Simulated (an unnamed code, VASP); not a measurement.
# TiSb2 (I4/mcm): VASP beside the unnamed code, part 2 of 2

One calculation is typed for both programs; each brings its own data sets. How far apart do they land? The cell is taken from a series of runs on this material, whose earlier steps may have relaxed, scaled, displaced or heated it; both programs get it as it stands.

VASP 6.6.1 and the unnamed code.

So far: Set-up; VASP: relaxation of cell and atoms, r2SCAN.

## (3) the unnamed code: relaxation of cell and atoms, r2SCAN

Level of this step: the unnamed code beside VASP: Kohn-Sham DFT, plane waves, r2SCAN (unnamed code).

The unnamed code runs on its PAW soft_1 files.

The same cell, functional, mesh and smearing now go to the unnamed code.

Input file input.yaml:

```yaml
crystal:
  lattice:
    - [-3.3514553, 3.3514553, 2.8979887]
    - [3.3514553, -3.3514553, 2.8979887]
    - [3.3514553, 3.3514553, -2.8979887]
  atoms:
    - { symbol: Ti, position: [0.25, 0.25, 0.0] }
    - { symbol: Ti, position: [0.75, 0.75, 0.0] }
    - { symbol: Sb, position: [0.65203859, 0.84796141, 0.5] }
    - { symbol: Sb, position: [0.84796141, 0.34796141, 0.19592282] }
    - { symbol: Sb, position: [0.34796141, 0.15203859, 0.5] }
    - { symbol: Sb, position: [0.15203859, 0.65203859, 0.80407718] }
basis:
  ecutwfc: 500
  xc_grid: 2
hamiltonian:
  xc: r2scan
  pseudopotentials: { kind: paw, paw: { folder: soft_1 } }
kpoints:
  mp_grid: { grid: [9, 9, 9] }
scf:
  occupations: { method: fermi_dirac, width: 0.05 }
  max_iter: 150
output:
  forces: true
  stress: true
relax:
  f_tol: 0.01
  max_steps: 60
  cell: {}
checkpoint:
  write: "../r2scan.run"
  compress: false
  write_wavefunctions: false
  write_every: 100000
```

On the command line:

```bash
dft run input.yaml --threads 4 --pin off --max-ram 6594MiB --backend cpu --events-out ev --progress --plain --runs-dir out
```

Numbers of over 12 decimals in the logs are rounded to 6 here.

Log:

```text
Engine: dft, aarch64-unknown-linux-gnu
Pseudopotentials: kind: paw
Pseudopotential: Ti, paw, valence charge 12, recommended cutoff 500 eV (meta_gga), soft_1/Ti.paw
Pseudopotential: Sb, paw, valence charge 15, recommended cutoff 500 eV (meta_gga), soft_1/Sb.paw
Functional definition: r2SCAN
  parameter k0 = 0.174
  parameter k1 = 0.065
  parameter a1 = 4.9479
  exchange = r2scan_x(k0 = k0, k1 = k1, a1 = a1)
  correlation = r2scan_c
Crystal: 6 atoms, lattice volume = 130.204 Å³
Basis set: ecut = 500 eV, 3275 PW (Γ), exchange–correlation on 90×90×90 points (8 copies of the dense FFT grid, shifted against one another)
Bands: 51, of which v1, the nominal top of the filled ones, is band 42 counted from 1 (41 counted from 0)
Symmetry: 16 space group operations
Space group: I4/mcm (ITA 140), of the structure as read, at distance tolerance 5.1e-5 Å
k-points: 75 of 729
Non-local potential: Ti, projectors of the file, l = 0: 3, l = 1: 2, l = 2: 3, l = 3: 1
Non-local potential: Sb, projectors of the file, l = 0: 2, l = 1: 2, l = 2: 2, l = 3: 1
PAW form: soft (Blöchl's): semilocal exchange-correlation on the pseudo side does not see the compensation charge
PAW frozen core: Ti, regenerated for the run's functional (the file was generated under x = pbe(κ = 0.804, μ = 0.219515), c = pbe(β = 0.066725))
PAW frozen core: Sb, regenerated for the run's functional (the file was generated under x = pbe(κ = 0.804, μ = 0.219515), c = pbe(β = 0.066725))
PAW one-centre angular grid: Ti, 590 points (default); XC on 160 Gauss nodes
PAW one-centre angular grid: Sb, 590 points (default); XC on 160 Gauss nodes
Initial density: superposition of atomic densities (chi_scale 0.1, normalization cell, long waves kept (reshape's long-wave potential 0.00 eV rms))
Initial wavefunctions: pseudopotential atomic-orbital guess
Functional: x = r2scan, c = r2scan; τ floored in thin density (d = 2e-4 eV/Å³)
SCF iter   1: F=—  HF=-31012.125312 eV  |F-HF|=—  |Δ(HF+E_count)|=         —  Δρ=9.88e-2  dr2=3.59e1  dr2_τ=4.73e-1  ethr=3.10e-3  ⟨swp⟩=6.7  Hψ=13938  notcnv=0
preconditioner: auto → Kerker (q_TF=auto, 2.536 Å⁻¹)  [metal: Δε(μ)=0.006 eV  Ē_g=5.910 eV  σ=0.050 eV  W_gap=0.03  n_scr=34 (ndim 8)  ℏωp=17.2 eV  f_vac=0.000  D(μ)=3.33/eV (n_scr^D=16)]
SCF iter   2: F=—  HF=-31008.429532 eV  |F-HF|=—  |Δ(HF+E_count)|=    3.70e0  Δρ=5.56e-2  dr2=3.58e0  dr2_τ=6.76e-1  ethr=3.10e-3  ⟨swp⟩=3.9  Hψ=9001  notcnv=0  defer=64
SCF iter   3: F=—  HF=-31008.243520 eV  |F-HF|=—  |Δ(HF+E_count)|=   1.86e-1  Δρ=2.42e-2  dr2=1.28e0  dr2_τ=1.45e-2  ethr=3.10e-3  ⟨swp⟩=3.0  Hψ=5874  notcnv=0  defer=119
SCF iter   4: F=—  HF=-31008.119862 eV  |F-HF|=—  |Δ(HF+E_count)|=   1.24e-1  Δρ=1.27e-2  dr2=4.93e-1  dr2_τ=1.43e-2  ethr=1.53e-3  ⟨swp⟩=2.9  Hψ=7703  notcnv=0  defer=119
SCF iter   5: F=—  HF=-31008.066200 eV  |F-HF|=—  |Δ(HF+E_count)|=   5.37e-2  Δρ=2.24e-3  dr2=7.05e-3  dr2_τ=2.89e-4  ethr=5.86e-4  ⟨swp⟩=3.1  Hψ=5273  notcnv=0  defer=108
SCF iter   6: F=—  HF=-31008.067781 eV  |F-HF|=—  |Δ(HF+E_count)|=   1.58e-3  Δρ=7.66e-4  dr2=1.12e-3  dr2_τ=3.54e-5  ethr=8.40e-6  ⟨swp⟩=2.1  Hψ=7575  notcnv=0  defer=107
SCF iter   7: F=—  HF=-31008.067873 eV  |F-HF|=—  |Δ(HF+E_count)|=   9.20e-5  Δρ=2.33e-4  dr2=1.15e-4  dr2_τ=1.32e-6  ethr=1.34e-6  ⟨swp⟩=2.1  Hψ=4981  notcnv=0  defer=107
SCF iter   8: F=—  HF=-31008.067886 eV  |F-HF|=—  |Δ(HF+E_count)|=   1.27e-5  Δρ=5.32e-5  dr2=4.21e-6  dr2_τ=1.50e-7  ethr=1.36e-7  ⟨swp⟩=2.0  Hψ=4773  notcnv=0  defer=107
SCF iter   9: F=—  HF=-31008.067917 eV  |F-HF|=—  |Δ(HF+E_count)|=   3.05e-5  Δρ=2.14e-5  dr2=5.96e-7  dr2_τ=9.08e-9  ethr=5.01e-9  ⟨swp⟩=2.0  Hψ=6299  notcnv=0  defer=107
SCF iter  10: F=-31008.067917 eV  HF=-31008.067917 eV  |F-HF|=1.55e-8  |Δ(HF+E_count)|=   5.75e-8  Δρ=6.85e-6  dr2=6.69e-8  dr2_τ=3.58e-9  ethr=1.19e-10  ⟨swp⟩=4.5  Hψ=13074  notcnv=0
SCF 1 converged in 10 iterations: F = -31008.067917 eV  dr2 = 6.69e-8
  greatest PAW one-centre occupation: 1.000 electrons in one spin orbital (limit 2), on the Ti atom at site 1 (counted from 0), in its partial waves of l = 0
relax step   1: F+E_penalty+E_count = -31008.06791664 eV  Δ(F+E_penalty+E_count) = +0.000e0 eV  max|allowed force component| = 2.232e-2 eV/Å  Δτ_max = 0.0000 Å  P = -0.064 GPa  Ω = 130.204 Å³  (10 SCF iters, dr2 threshold 1.00e-7 eV, accepted)
[...]
relax step   2: F+E_penalty+E_count = -31008.06749906 eV  Δ(F+E_penalty+E_count) = +4.176e-4 eV  max|allowed force component| = 4.623e-2 eV/Å  Δτ_max = 0.0071 Å  P = +0.141 GPa  Ω = 129.995 Å³  energy of the carried Pulay correction = +5.987e-5 eV  (7 SCF iters, dr2 threshold 3.21e-8 eV, rejected (line search))
[...]
relax step   3: F+E_penalty+E_count = -31008.06814536 eV  Δ(F+E_penalty+E_count) = -2.287e-4 eV  max|allowed force component| = 8.389e-4 eV/Å  Δτ_max = 0.0022 Å  P = +0.005 GPa  Ω = 130.143 Å³  energy of the carried Pulay correction = +1.741e-5 eV  (9 SCF iters, accepted)
[...]
relax step   4: F+E_penalty+E_count = -31008.06813310 eV  Δ(F+E_penalty+E_count) = +1.225e-5 eV  max|allowed force component| = 8.385e-4 eV/Å  Δτ_max = 0.0000 Å  P = +0.005 GPa  Ω = 130.143 Å³  stress off target by 7.46e-3 GPa  SCF on the basis re-selected at this cell (its energy is not comparable with the rows above)  (3 SCF iters)
basis re-selected at this cell: Δ(F+E_penalty+E_count) = +1.225e-5 eV, ΔP = -0.000 GPa vs the last step (what re-selecting the basis moved, of the pressure what is left beyond the Pulay correction that the steps carried, after the strain that the cell walked since its last selection, with what the two solves' SCF thresholds leave and, on support functions, any second-order correction that the steps lacked; it is no m [...]
SCF converged after 3 iterations
Free energy (F): -31008.068133 eV
Harris-Foulkes:  -31008.068133 eV  (|F-HF|=5.09e-11)
Internal energy: -31008.056548 eV  (E = F + TS)
E sigma→0 (E₀):  -31008.062341 eV
Entropy (-TS):   -0.011585 eV (-1.931 meV/atom)
Fermi energy:    13.688538 eV
--- Per-component energies (eV) ---
  E_band       = -833.089073
  E_kinetic    = 1216.615942
  E_local      = -7131.190067  (includes V_loc(G=0)·N_el)
  E_nonlocal   = 1684.900750
  E_hartree    = 2951.932681
  E_xc         = -588.836386
  E_vxc        = -705.209650  (∫ρ·V_xc dr)
  E_paw        = -20374.282799  (= ΣΔE_a)
  E_vpaw       = -1845.107886  (= ΣTr[D̂ρ^β])
  E_aug_tail   = 0.000114  (compensation charges beyond the density's cutoff)
  E_vtau       = 43.036346  (kinetic-family band-sum trace: ∫τ·v_τ [+ j·A + Jᵃ·Aᵃ] dr)
  E_ewald      = -8768.714099
  E_core_change = 1.517315  (= ΣΔE_core)
  E_smearing   = -0.011585  (= −TS)
  E_closure    = -0.000000  (closes the sum)
  Σ components = -31008.068133   (vs F -31008.068133, Δ=0.00e0)
--- Forces (eV/Å), atoms counted from 1 ---
  atom   1  Ti     0.00000000    -0.00000000    -0.00000000
  atom   2  Ti    -0.00000000    -0.00000000     0.00000000
  atom   3  Sb     0.00083854    -0.00083854     0.00000000
  atom   4  Sb     0.00083854     0.00083854     0.00000000
  atom   5  Sb    -0.00083854     0.00083854    -0.00000000
  atom   6  Sb    -0.00083854    -0.00083854    -0.00000000
  max |Σ_I F_I| component: 6.94e-17 eV/Å
--- Stress (GPa, compression-positive) ---
        0.007458      -0.000000      -0.000000
       -0.000000       0.007458       0.000000
       -0.000000       0.000000      -0.000460
  P = ⅓ Tr σ = 0.0048 GPa (0.048 kbar)
--- Relaxed structure (3 steps of the walk, 2 accepted, 1 SCFs on fresh bases) ---
  F+E_penalty+E_count = -31008.06813310 eV   max|allowed force component| = 8.385e-4 eV/Å   (the final SCF, on the basis selected at the relaxed cell)
  cell:  # Å, volume = 130.1431 Å³
    - [-3.349306, 3.349306, 2.900358]
    - [3.349306, -3.349306, 2.900358]
    - [3.349306, 3.349306, -2.900358]
  atoms:
    - { symbol: Ti, position: [0.25, 0.25, 0] }
    - { symbol: Ti, position: [0.75, 0.75, 0] }
    - { symbol: Sb, position: [0.651805, 0.848195, 0.500000] }
    - { symbol: Sb, position: [0.848195, 0.348195, 0.196389] }
    - { symbol: Sb, position: [0.348195, 0.151805, 0.500000] }
    - { symbol: Sb, position: [0.151805, 0.651805, 0.803611] }
```

The job ended after 44 s (4 threads of Arm Neoverse V2, shared host; peak memory 0.88 GiB).

## (4) Comparison

Known differences besides the potentials themselves: VASP keeps PBE cores, the unnamed code makes them for the functional; the data sets hold 84 valence electrons in the unnamed code (on its PAW soft_1 files) and 44 in VASP; the cutoff is 500 eV in the unnamed code and 550 eV in VASP; the unnamed code adds a Pulay correction to the stress that steers its cell, VASP none; in our runs with r2SCAN, forces from VASP's data set Ti_sv part from the unnamed code's all-electron ones, so neither program is the reference here. Total energies have different zeros and are not compared.

The two programs side by side:

```
                                         quantity  unnamed   VASP  difference
                                      volume (Å³)  130.14  130.29     -0.12 %
edge a after relaxation, in the typed setting (Å)   5.554   5.556     -0.04 %
```

## (5) Summary of results

```
difference in volume (relaxation of cell and atoms, r2SCAN) : -0.12 %
```

What this shows: The difference in volume is -0.12 % (relaxation of cell and atoms, r2SCAN), within the 1.2 % picked in this series as the mark of a large difference, as far as the stopping tolerances let one tell. The data sets hold unlike numbers of valence electrons (84 in the unnamed code and 44 in VASP), so part of the differences may come from the potentials. How closely two codes agree says nothing of how well the functional describes the real material.

[Lines on the potential files, build, host, timing and source positions are cut from VASP's logs without a mark.]

[Logs are printed without paths, hosts, clocks, repeated set-up lines and the standing remarks that a program may print on its own settings, such as how far it seeks lower states.]

[Hosts, paths, dates, database ids (printed as entryN), source tags and the programs' standing remarks are cut or masked in the printed files.]

[VASP runs that did not converge can be left out without a line of their own.]
